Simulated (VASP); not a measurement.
# GaPPt5 (P4/mmm) in VASP: notebook, part 2 of 2

VASP 6.6.1. The steps go on from the part before.

### 5 Single point, r2SCAN

This run uses another cell than the first one, of 15.09 Å³/atom, 1.136 times its volume.

The input, POSCAR:

```
GaPPt5
1.0
    3.9176300000      0.0000000000      0.0000000000
    0.0000000000      3.9176300000      0.0000000000
    0.0000000000      0.0000000000      6.8845980000
Ga P Pt
1 1 5
Direct
    0.5000000000      0.5000000000      0.0000000000
    0.0000000000      0.0000000000      0.5000000000
    0.0000000000      0.5000000000      0.2899180000
    0.0000000000      0.5000000000      0.7100820000
    0.5000000000      0.0000000000      0.2899180000
    0.5000000000      0.0000000000      0.7100820000
    0.0000000000      0.0000000000      0.0000000000
```

The input, INCAR.step1:

```
SYSTEM = GaPPt5
  PREC = Accurate
  ENCUT = 520
  ISMEAR = 1
  SIGMA = 0.02
  LREAL = .False.
  LASPH = .True.
  NELM = 60
  NBANDS = 43
  GGA = PE
  ALGO = Normal
  EDIFF = 1E-4
  LWAVE = .True.
  LCHARG = .False.
```

The input, INCAR.step2:

```
SYSTEM = GaPPt5
  PREC = Accurate
  ENCUT = 520
  EDIFF = 1E-6
  ISMEAR = 1
  SIGMA = 0.02
  LREAL = .False.
  LASPH = .True.
  NELM = 60
  ALGO = Normal
  ISIF = 2
  LWAVE = .False.
  LCHARG = .True.
  METAGGA = R2SCAN
  LMIXTAU = .True.
  LELF = .True.
  LVHAR = .True.
  NBANDS = 43
  ISTART = 1
```

The input, KPOINTS:

```
Automatic mesh
0
Gamma
  7 7 4
  0 0 0
```

Potentials or basis: VASP PAW PBE potentials, release 64 (Ga_d, P, Pt).

Started as:

```
> cat potpaw_PBE.64/Ga_d/POTCAR potpaw_PBE.64/P/POTCAR potpaw_PBE.64/Pt/POTCAR > POTCAR
> cp INCAR.step1 INCAR
> mpirun -np 1 vasp_std > vasp.out
> cp INCAR.step2 INCAR
> mpirun -np 1 vasp_std > vasp.out
```

OUTCAR:

```text
SYSTEM = GaPPt5
   PREC = Accurate
   ENCUT = 520
   EDIFF = 1E-6
   ISMEAR = 1
   LREAL = .False.
   LASPH = .True.
   NELM = 60
   ISIF = 2
   METAGGA = R2SCAN
   ISTART = 1

 ion  position               nearest neighbor table
   1  0.500  0.500  0.000-   7 2.77   7 2.77   7 2.77   7 2.77   3 2.80   5 2.80   6 2.80   4 2.80
                             3 2.80   4 2.80   5 2.80   6 2.80
   2  0.000  0.000  0.500-   3 2.43   4 2.43   5 2.43   6 2.43   3 2.43   4 2.43   5 2.43   6 2.43

   3  0.000  0.500  0.290-   2 2.43   2 2.43   5 2.77   5 2.77   5 2.77   5 2.77   7 2.80   1 2.80
                             1 2.80   7 2.80   4 2.89
   4  0.000  0.500  0.710-   2 2.43   2 2.43   6 2.77   6 2.77   6 2.77   6 2.77   7 2.80   1 2.80
                             1 2.80   7 2.80   3 2.89
   5  0.500  0.000  0.290-   2 2.43   2 2.43   3 2.77   3 2.77   3 2.77   3 2.77   7 2.80   1 2.80
                             7 2.80   1 2.80   6 2.89
   6  0.500  0.000  0.710-   2 2.43   2 2.43   4 2.77   4 2.77   4 2.77   4 2.77   7 2.80   1 2.80
                             7 2.80   1 2.80   5 2.89
   7  0.000  0.000  0.000-   1 2.77   1 2.77   1 2.77   1 2.77   6 2.80   3 2.80   3 2.80   4 2.80
                             4 2.80   5 2.80   6 2.80   5 2.80

  LATTYP: Found a simple tetragonal cell.
[... 196 lines left out ...]
 val. band max:       10.6590612874   @ k =   0.0000   0.0000   0.5000
 cond. band min:      10.6999643885   @ k =   0.0000   0.0000   0.5000
 fundamental gap:      0.0409031011
 Fermi energy:        10.6993068934

 k-point     1 :       0.0000    0.0000    0.0000
  band No.  band energies     occupation
      1      -5.2901      2.00000
      2      -5.2884      2.00000
      3      -5.2733      2.00000
      4      -5.2716      2.00000
      5      -5.2716      2.00000
      6      -3.9980      2.00000
[... 1093 lines left out ...]
     42      17.6316      0.00000
     43      18.1368      0.00000

 [... further k-points ...]
[... 5 lines left out ...]
  --------------------------------------------------------------------------------------
  -------------------------------------------------------------------------------------
  Total        0.0940307      0.0940307     -0.0475674      0.0000000      0.0000000      0.0000000
  in kB        1.4257878      1.4257878     -0.7212647      0.0000000      0.0000000      0.0000000
  external PRESSURE =       0.7101037 kB  Pullay stress =       0.0000000 kB

 VOLUME and BASIS-vectors are now :
 -----------------------------------------------------------------------------
  energy-cutoff  :      520.00
  volume of cell :      105.66
      direct lattice vectors                 reciprocal lattice vectors
     3.917630000  0.000000000  0.000000000     0.255256367  0.000000000  0.000000000
     0.000000000  3.917630000  0.000000000     0.000000000  0.255256367  0.000000000
     0.000000000  0.000000000  6.884598000     0.000000000  0.000000000  0.145251763

 POSITION                                       TOTAL-FORCE (eV/Angst)
 -----------------------------------------------------------------------------------
      1.95881      1.95881      0.00000        -0.000000      0.000000      0.000000
      0.00000      0.00000      3.44230        -0.000000      0.000000      0.000000
      0.00000      1.95881      1.99597        -0.000000     -0.000000      0.037064
      0.00000      1.95881      4.88863         0.000000     -0.000000     -0.037064
      1.95881      0.00000      1.99597        -0.000000      0.000000      0.037064
      1.95881      0.00000      4.88863         0.000000     -0.000000     -0.037064
      0.00000      0.00000      0.00000        -0.000000      0.000000      0.000000
 -----------------------------------------------------------------------------------
    total drift:                                0.000000      0.000000      0.000000

  FREE ENERGIE OF THE ION-ELECTRON SYSTEM (eV)
  ---------------------------------------------------
  free  energy   TOTEN  =      -281.3943167149 eV

  energy  without entropy=     -281.3942314028  energy(sigma->0) =     -281.39428828
```

It took 7.3 min on 1 thread of Intel Xeon 6975P-C, shared host; peak memory 0.3 GiB.

What came out:

* Free energy: -281.3943 eV
* Pressure: 0.1 GPa
* Largest force: 0.037 eV/Å
* Band gap on the k mesh: zero (band 34 reaches 10.97 eV, above the bottom of band 35 at 10.09 eV)

Forces in eV/Å, atoms in the order of the input:
```
Ga   0.000  0.000  0.000
P    0.000  0.000  0.000
Pt   0.000  0.000  0.037
Pt   0.000  0.000 -0.037
Pt   0.000  0.000  0.037
Pt   0.000  0.000 -0.037
Pt   0.000  0.000  0.000
```

Levels at points of the mesh, in eV from the Fermi level:
| k point | band 32 | band 33 | band 34 | band 35 | band 36 | band 37 |
| --- | --- | --- | --- | --- | --- | --- |
| (0.00, 0.00, 0.00) | -1.16 | -1.16 | -0.04 | 0.00 | 1.58 | 1.79 |
| (0.00, 0.00, 0.50) | -0.04 | 0.00 | 0.22 | 1.57 | 1.57 | 2.02 |

Caveat: the PAW data sets were made with another functional, which shifts forces and pressure a little; spin-orbit coupling is left out, which moves the levels of the heavy elements.

### 6 The runs side by side

```csv
cell,gap on the mesh (eV),pressure (GPa),largest force (eV/Å)
"a = 3.754, b = 3.754, c = 6.597 Å, 7 atoms",none,42.3,-
"a = 3.810, b = 3.810, c = 6.696 Å, 7 atoms",none,24.7,0.03
"a = 3.865, b = 3.865, c = 6.792 Å, 7 atoms",none,10.9,0.05
"a = 3.918, b = 3.918, c = 6.885 Å, 7 atoms",none,0.1,0.04
```

Alike in all rows: task single point; level r2SCAN; potentials or basis VASP PAW PBE potentials, release 64 (Ga_d, P, Pt); no spin polarisation; k mesh 7 × 7 × 4; cutoff (eV) 520; smearing methfessel-paxton 0.02 eV.

Caveats: the PAW data sets were made with another functional, which shifts forces and pressure a little; spin-orbit coupling is left out, which moves the levels of the heavy elements.

Absolute energies hang on the potentials; compare differences alone.
